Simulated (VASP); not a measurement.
# Pd (Fm-3m) in VASP: a series of runs

Aim: see how the results for Pd move with the level of theory and the settings. Levels: r2SCAN+D3(BJ)+U, TPSS, revTPSS, MS2, r2SCAN+U. Tasks: band structure, relaxation of the atoms.

Everything below comes from runs of VASP 6.6.1. Logs are shortened: lines on timing, memory, paths and dates and some standing lists are left out, and cuts for length are marked.

## (1) The crystal as given

The structure is cubic, space group Fm-3m (No. 225). The conventional cell has a = 3.893 Å, b = 3.893 Å, c = 3.893 Å, α = 90.00°, β = 90.00°, γ = 90.00°. Pd (site symmetry m-3m) has 12 Pd at 2.75 Å as nearest neighbours.

## (2) Band structure, r2SCAN+D3(BJ)+U (volume scaled by 0.8)

INCAR reads:

```
SYSTEM = Pd
PREC     = Accurate       ! precision mode
ENCUT    = 520            ! plane-wave cutoff, eV
EDIFF    = 1E-7           ! SCF threshold, eV
ISMEAR   = 0              ! smearing method
SIGMA    = 0.05           ! smearing width, eV
LREAL    = On           
LASPH    = .True.         ! aspherical terms in the spheres
NELM     = 60             ! most SCF steps
ALGO     = Normal         ! electronic algorithm
ISIF     = 2              ! what is computed and relaxed
LWAVE    = .False.        ! write WAVECAR
LCHARG   = .False.        ! write CHGCAR
LMAXMIX  = 4              ! l up to which the mixer works
LDAU     = .True.         ! DFT+U
LDAUTYPE = 2            
LDAUL    = 2              ! shell
LDAUU    = 3.5            ! U, eV
LDAUJ    = 0            
LDAUPRINT= 1            
METAGGA  = R2SCAN         ! meta-GGA
LMIXTAU  = .True.       
IVDW     = 12             ! dispersion correction
VDW_S6   = 1.0          
VDW_S8   = 0.78981345   
VDW_A1   = 0.49484001   
VDW_A2   = 5.73083694
```

Pd.cif reads:

```cif
data_Pd
_cell_length_a 3.61394107
_cell_length_b 3.61394107
_cell_length_c 3.61394107
_cell_angle_alpha 90.00000000
_cell_angle_beta 90.00000000
_cell_angle_gamma 90.00000000
_space_group_name_H-M_alt 'Fm-3m'
_space_group_name_Hall '-F 4 2 3'
_space_group_IT_number 225
loop_
_space_group_symop_operation_xyz
'x,y,z'
'-x,-y,-z'
'-y,x,z'
'y,-x,-z'
'-x,-y,z'
'x,y,-z'
'y,-x,z'
'-y,x,-z'
'x,-y,-z'
'-x,y,z'
'-y,-x,-z'
'y,x,z'
'-x,y,-z'
'x,-y,z'
'y,x,-z'
'-y,-x,z'
'z,x,y'
'-z,-x,-y'
'z,-y,x'
'-z,y,-x'
'z,-x,-y'
'-z,x,y'
'z,y,-x'
'-z,-y,x'
'-z,x,-y'
'z,-x,y'
'-z,-y,-x'
'z,y,x'
'-z,-x,y'
'z,x,-y'
'-z,y,x'
'z,-y,-x'
'y,z,x'
'-y,-z,-x'
'x,z,-y'
'-x,-z,y'
'-y,z,-x'
'y,-z,x'
'-x,z,y'
'x,-z,-y'
'-y,-z,x'
'y,z,-x'
'-x,-z,-y'
'x,z,y'
'y,-z,-x'
'-y,z,x'
'x,-z,y'
'-x,z,-y'
'x,y+1/2,z+1/2'
'-x,-y+1/2,-z+1/2'
'-y,x+1/2,z+1/2'
[... 62 lines left out ...]
'-z+1/2,-x,-y+1/2'
'z+1/2,-y,x+1/2'
'-z+1/2,y,-x+1/2'
'z+1/2,-x,-y+1/2'
'-z+1/2,x,y+1/2'
'z+1/2,y,-x+1/2'
'-z+1/2,-y,x+1/2'
'-z+1/2,x,-y+1/2'
'z+1/2,-x,y+1/2'
'-z+1/2,-y,-x+1/2'
'z+1/2,y,x+1/2'
'-z+1/2,-x,y+1/2'
'z+1/2,x,-y+1/2'
'-z+1/2,y,x+1/2'
'z+1/2,-y,-x+1/2'
'y+1/2,z,x+1/2'
'-y+1/2,-z,-x+1/2'
'x+1/2,z,-y+1/2'
'-x+1/2,-z,y+1/2'
'-y+1/2,z,-x+1/2'
'y+1/2,-z,x+1/2'
'-x+1/2,z,y+1/2'
'x+1/2,-z,-y+1/2'
'-y+1/2,-z,x+1/2'
'y+1/2,z,-x+1/2'
'-x+1/2,-z,-y+1/2'
'x+1/2,z,y+1/2'
'y+1/2,-z,-x+1/2'
'-y+1/2,z,x+1/2'
'x+1/2,-z,y+1/2'
'-x+1/2,z,-y+1/2'
'x+1/2,y+1/2,z'
'-x+1/2,-y+1/2,-z'
'-y+1/2,x+1/2,z'
'y+1/2,-x+1/2,-z'
'-x+1/2,-y+1/2,z'
'x+1/2,y+1/2,-z'
'y+1/2,-x+1/2,z'
'-y+1/2,x+1/2,-z'
'x+1/2,-y+1/2,-z'
'-x+1/2,y+1/2,z'
'-y+1/2,-x+1/2,-z'
'y+1/2,x+1/2,z'
'-x+1/2,y+1/2,-z'
'x+1/2,-y+1/2,z'
'y+1/2,x+1/2,-z'
'-y+1/2,-x+1/2,z'
'z+1/2,x+1/2,y'
'-z+1/2,-x+1/2,-y'
'z+1/2,-y+1/2,x'
'-z+1/2,y+1/2,-x'
'z+1/2,-x+1/2,-y'
'-z+1/2,x+1/2,y'
'z+1/2,y+1/2,-x'
'-z+1/2,-y+1/2,x'
'-z+1/2,x+1/2,-y'
'z+1/2,-x+1/2,y'
'-z+1/2,-y+1/2,-x'
'z+1/2,y+1/2,x'
'-z+1/2,-x+1/2,y'
'z+1/2,x+1/2,-y'
'-z+1/2,y+1/2,x'
'z+1/2,-y+1/2,-x'
'y+1/2,z+1/2,x'
'-y+1/2,-z+1/2,-x'
'x+1/2,z+1/2,-y'
'-x+1/2,-z+1/2,y'
'-y+1/2,z+1/2,-x'
'y+1/2,-z+1/2,x'
'-x+1/2,z+1/2,y'
'x+1/2,-z+1/2,-y'
'-y+1/2,-z+1/2,x'
'y+1/2,z+1/2,-x'
'-x+1/2,-z+1/2,-y'
'x+1/2,z+1/2,y'
'y+1/2,-z+1/2,-x'
'-y+1/2,z+1/2,x'
'x+1/2,-z+1/2,y'
'-x+1/2,z+1/2,-y'
loop_
_atom_site_label
_atom_site_type_symbol
_atom_site_symmetry_multiplicity
_atom_site_Wyckoff_symbol
_atom_site_fract_x
_atom_site_fract_y
_atom_site_fract_z
_atom_site_occupancy
Pd1 Pd 4 a 0.0000000000 0.0000000000 0.0000000000 1
```

KPOINTS reads:

```
Automatic mesh
0
Gamma
  7 7 7
  0 0 0
```

POSCAR reads:

```
Pd
 1.0000000000000000
     3.6139410700000001    0.0000000000000000    0.0000000000000000
     0.0000000000000000    3.6139410700000001    0.0000000000000000
     0.0000000000000000    0.0000000000000000    3.6139410700000001
 Pd 
   4
Cartesian
  0.0000000000000000  0.0000000000000000  0.0000000000000000
  0.0000000000000000  1.8069705350000000  1.8069705350000000
  1.8069705350000000  0.0000000000000000  1.8069705350000000
  1.8069705350000000  1.8069705350000000  0.0000000000000000
```

KPOINTS_OPT reads:

```
path GXMGRX,MR
10
line-mode
reciprocal
 0.0000000000  0.0000000000  0.0000000000  G
 0.0000000000  0.5000000000  0.0000000000  X

 0.0000000000  0.5000000000  0.0000000000  X
 0.5000000000  0.5000000000  0.0000000000  M

 0.5000000000  0.5000000000  0.0000000000  M
 0.0000000000  0.0000000000  0.0000000000  G

 0.0000000000  0.0000000000  0.0000000000  G
 0.5000000000  0.5000000000  0.5000000000  R

 0.5000000000  0.5000000000  0.5000000000  R
 0.0000000000  0.5000000000  0.0000000000  X

 0.5000000000  0.5000000000  0.0000000000  M
 0.5000000000  0.5000000000  0.5000000000  R
```

Potentials or basis: VASP PAW PBE potentials, release 64 (Pd).

Run with:

```console
$ ase convert -i cif -o vasp Pd.cif POSCAR
$ cat potpaw_PBE.64/Pd/POTCAR > POTCAR
$ mpirun -np 1 vasp_std > vasp.out
```

OUTCAR:

```text
SYSTEM = Pd
   PREC = Accurate
   ENCUT = 520
   EDIFF = 1E-7
   ISMEAR = 0
   LREAL = On
   LASPH = .True.
   NELM = 60
   ISIF = 2
   METAGGA = R2SCAN
   IVDW = 12
 IVDW          = 12

 ion  position               nearest neighbor table
   1  0.000  0.000  0.000-   2 2.56   3 2.56   4 2.56   2 2.56   3 2.56   2 2.56   4 2.56   2 2.56
                             3 2.56   4 2.56   3 2.56   4 2.56
   2  0.000  0.500  0.500-   1 2.56   3 2.56   4 2.56   1 2.56   4 2.56   1 2.56   3 2.56   1 2.56
                             3 2.56   4 2.56   4 2.56   3 2.56
   3  0.500  0.000  0.500-   1 2.56   2 2.56   4 2.56   1 2.56   4 2.56   2 2.56   4 2.56   4 2.56
                             1 2.56   2 2.56   1 2.56   2 2.56
   4  0.500  0.500  0.000-   1 2.56   2 2.56   3 2.56   2 2.56   3 2.56   1 2.56   3 2.56   3 2.56
                             1 2.56   2 2.56   2 2.56   1 2.56

  LATTYP: Found a simple cubic cell.
 ALAT       =     3.6139410700

  Lattice vectors:

 A1 = (   3.6139410700,   0.0000000000,   0.0000000000)
 A2 = (   0.0000000000,   3.6139410700,   0.0000000000)
 A3 = (   0.0000000000,   0.0000000000,   3.6139410700)

Analysis of symmetry for initial positions (statically):
=====================================================================
 Subroutine PRICEL returns following result:

  LATTYP: Found a face centered cubic cell.
 ALAT       =     3.6139410700

  Lattice vectors:

 A1 = (   1.8069705350,  -1.8069705350,   0.0000000000)
 A2 = (   1.8069705350,   0.0000000000,   1.8069705350)
 A3 = (   0.0000000000,  -1.8069705350,   1.8069705350)

   4 primitive cells build up your supercell.

 Routine SETGRP: Setting up the symmetry group for a
 simple cubic supercell.

 Subroutine GETGRP returns: Found 48 space group operations
 (whereof 48 operations were pure point group operations)
 out of a pool of 48 trial point group operations.

The static configuration has the point symmetry O_h .

Analysis of symmetry for dynamics (positions and initial velocities):
=====================================================================
 Subroutine PRICEL returns following result:

  LATTYP: Found a face centered cubic cell.
 ALAT       =     3.6139410700

  Lattice vectors:

 A1 = (   1.8069705350,  -1.8069705350,   0.0000000000)
 A2 = (   1.8069705350,   0.0000000000,   1.8069705350)
 A3 = (   0.0000000000,  -1.8069705350,   1.8069705350)

   4 primitive cells build up your supercell.

 Routine SETGRP: Setting up the symmetry group for a
 simple cubic supercell.

 Subroutine GETGRP returns: Found 48 space group operations
[... 118 lines left out ...]
  Fermi-wavevector in a.u.,A,eV,Ry     =   1.549222  2.927606 32.655207  2.400090
  Thomas-Fermi vector in A             =   2.654060
   LORBIT       =      0    0 simple, 1 ext, 2 COOP (PROOUT), +10 PAW based schemes
 LDA+U is selected, type is set to LDAUTYPE =  2
   angular momentum for each species LDAUL =     2
   U (eV)           for each species LDAUU =   3.5
   J (eV)           for each species LDAUJ =   0.0
   METAGGA = R2SCAN    functional components
   LHFCALC =     F    Hartree Fock is set to
   AEXX    =    0.0000 exact exchange contribution
   IVDW    =    12    specifies the selected vdW correction
   LEPSILON=     F    determine dielectric tensor
   LRPA    =     F    only Hartree local field effects (RPA)
 non-spin polarized calculation
 Gauss-broadening in eV      SIGMA  =   0.05
  energy-cutoff  :      520.00
  volume of cell :       47.20
 maximum number of plane-waves:      1309
 NGX is ok and might be reduce to    28
   NGX = 13   NGY = 13   NGZ = 13

 number of electron      40.0000019 magnetization

 Free energy of the ion-electron system (eV)
  ---------------------------------------------------
  ext. energy  EPLUGINS =         0.00000000
  ---------------------------------------------------
  free energy    TOTEN  =       -84.50438444 eV

  energy without entropy =      -84.49823145  energy(sigma->0) =      -84.50130795

atom =   1  type =  1  l = 2

 onsite density matrix

spin component  1
[... 116 lines left out ...]
  o =  0.7800  v =  0.0000  0.6496  0.0000  0.7602 -0.0000  0.0000  0.0000  0.0000  0.0000  0.0000      0.0000  0.0000  0.0000  0.0000  0.0000  0.0000  0.0000  0.0000  0.0000  0.0000
  o =  0.7800  v =  0.0000  0.0000  0.0000  0.0000  0.0000  0.0000  0.6496  0.0000  0.7602 -0.0000      0.0000  0.0000  0.0000  0.0000  0.0000  0.0000  0.0000  0.0000  0.0000  0.0000
  o =  0.7800  v =  0.0000  0.7602  0.0000 -0.6496 -0.0000  0.0000  0.0000  0.0000  0.0000  0.0000      0.0000  0.0000  0.0000  0.0000  0.0000  0.0000  0.0000  0.0000  0.0000  0.0000
  o =  0.7800  v =  0.0000  0.0000  0.0000  0.0000  0.0000  0.0000  0.7602  0.0000 -0.6496 -0.0000      0.0000  0.0000  0.0000  0.0000  0.0000  0.0000  0.0000  0.0000  0.0000  0.0000
  o =  0.7800  v =  1.0000  0.0000  0.0000  0.0000  0.0000  0.0000  0.0000  0.0000  0.0000  0.0000      0.0000  0.0000  0.0000  0.0000  0.0000  0.0000  0.0000  0.0000  0.0000  0.0000
  o =  0.7800  v =  0.0000  0.0000  0.0000  0.0000  0.0000  1.0000  0.0000  0.0000  0.0000  0.0000      0.0000  0.0000  0.0000  0.0000  0.0000  0.0000  0.0000  0.0000  0.0000  0.0000
  o =  0.8642  v =  0.0000  0.0000 -0.0091  0.0000  1.0000  0.0000  0.0000  0.0000  0.0000  0.0000      0.0000  0.0000  0.0000  0.0000  0.0000  0.0000  0.0000  0.0000  0.0000  0.0000
  o =  0.8642  v =  0.0000  0.0000  0.0000  0.0000  0.0000  0.0000  0.0000 -0.0091  0.0000  1.0000      0.0000  0.0000  0.0000  0.0000  0.0000  0.0000  0.0000  0.0000  0.0000  0.0000
  o =  0.8642  v =  0.0000  0.0000  0.0000  0.0000  0.0000  0.0000  0.0000 -1.0000 -0.0000 -0.0091      0.0000  0.0000  0.0000  0.0000  0.0000  0.0000  0.0000  0.0000  0.0000  0.0000
  o =  0.8642  v =  0.0000  0.0000 -1.0000 -0.0000 -0.0091  0.0000  0.0000  0.0000  0.0000  0.0000      0.0000  0.0000  0.0000  0.0000  0.0000  0.0000  0.0000  0.0000  0.0000  0.0000

 number of electron      40.0000020 magnetization

 Free energy of the ion-electron system (eV)
  ---------------------------------------------------
  ext. energy  EPLUGINS =         0.00000000
  ---------------------------------------------------
  free energy    TOTEN  =       -73.24793360 eV

  energy without entropy =      -73.24040870  energy(sigma->0) =      -73.24417115

 E-fermi :  12.8652     XC(G=0): -15.9271

 val. band max:       12.8604584404   @ k =   0.2857   0.1429   0.1429
 cond. band min:      12.9001749994   @ k =   0.4286   0.1429   0.1429
 fundamental gap:      0.0397165590
 Fermi energy:        12.8651644105

------------------------ aborting loop because EDIFF is reached ----------------------------------------

 Edisp (eV)   -1.58300

 E8    (eV) :    -0.5522

  FORCE on cell =-STRESS in cart. coord.  units (eV):
  Direction    XX          YY          ZZ          XY          YZ          ZX
  --------------------------------------------------------------------------------------
  -------------------------------------------------------------------------------------
  Total      14.38060    14.38060    14.38060     0.00000     0.00000     0.00000
  in kB     488.14016   488.14016   488.14016     0.00000     0.00000     0.00000
  external pressure =      488.14 kB  Pullay stress =        0.00 kB

 VOLUME and BASIS-vectors are now :
 -----------------------------------------------------------------------------
  energy-cutoff  :      520.00
  volume of cell :       47.20
      direct lattice vectors                 reciprocal lattice vectors
     3.613941070  0.000000000  0.000000000     0.276706228  0.000000000  0.000000000
     0.000000000  3.613941070  0.000000000     0.000000000  0.276706228  0.000000000
     0.000000000  0.000000000  3.613941070     0.000000000  0.000000000  0.276706228

 POSITION                                       TOTAL-FORCE (eV/Angst)
 -----------------------------------------------------------------------------------
      0.00000      0.00000      0.00000         0.000000     -0.000000     -0.000000
      0.00000      1.80697      1.80697        -0.000000     -0.000000      0.000000
      1.80697      0.00000      1.80697        -0.000000      0.000000      0.000000
      1.80697      1.80697      0.00000         0.000000      0.000000     -0.000000

  FREE ENERGIE OF THE ION-ELECTRON SYSTEM (eV)
  ---------------------------------------------------
  free  energy   TOTEN  =       -74.8309316095 eV

  energy  without entropy=      -74.8234067052  energy(sigma->0) =      -74.82716916
```

It took 3.2 min on 1 thread of Intel Xeon Platinum 8488C (Sapphire Rapids), shared host; peak memory 0.18 GiB.

The run converged, but some of its settings lie outside the range that counts as converged (typed here: LREAL = On), so its numbers aren't taken as properties of the crystal.

What came out:

```yaml
Free_energy: -74.8309 eV
Pressure: 48.8 GPa
Band_gap_along_the_path: none (metal or under the smearing width)
Dispersion_energy_per_atom: -0.396 eV
```

Caveat: the PAW data sets were made with another functional, which shifts forces and pressure a little; U without spin polarisation on a metal has little footing; pairwise dispersion overbinds metals, which lowers pressure and volume; the U is typed as a test and isn't derived for this compound.

[end of part 1 of 3]
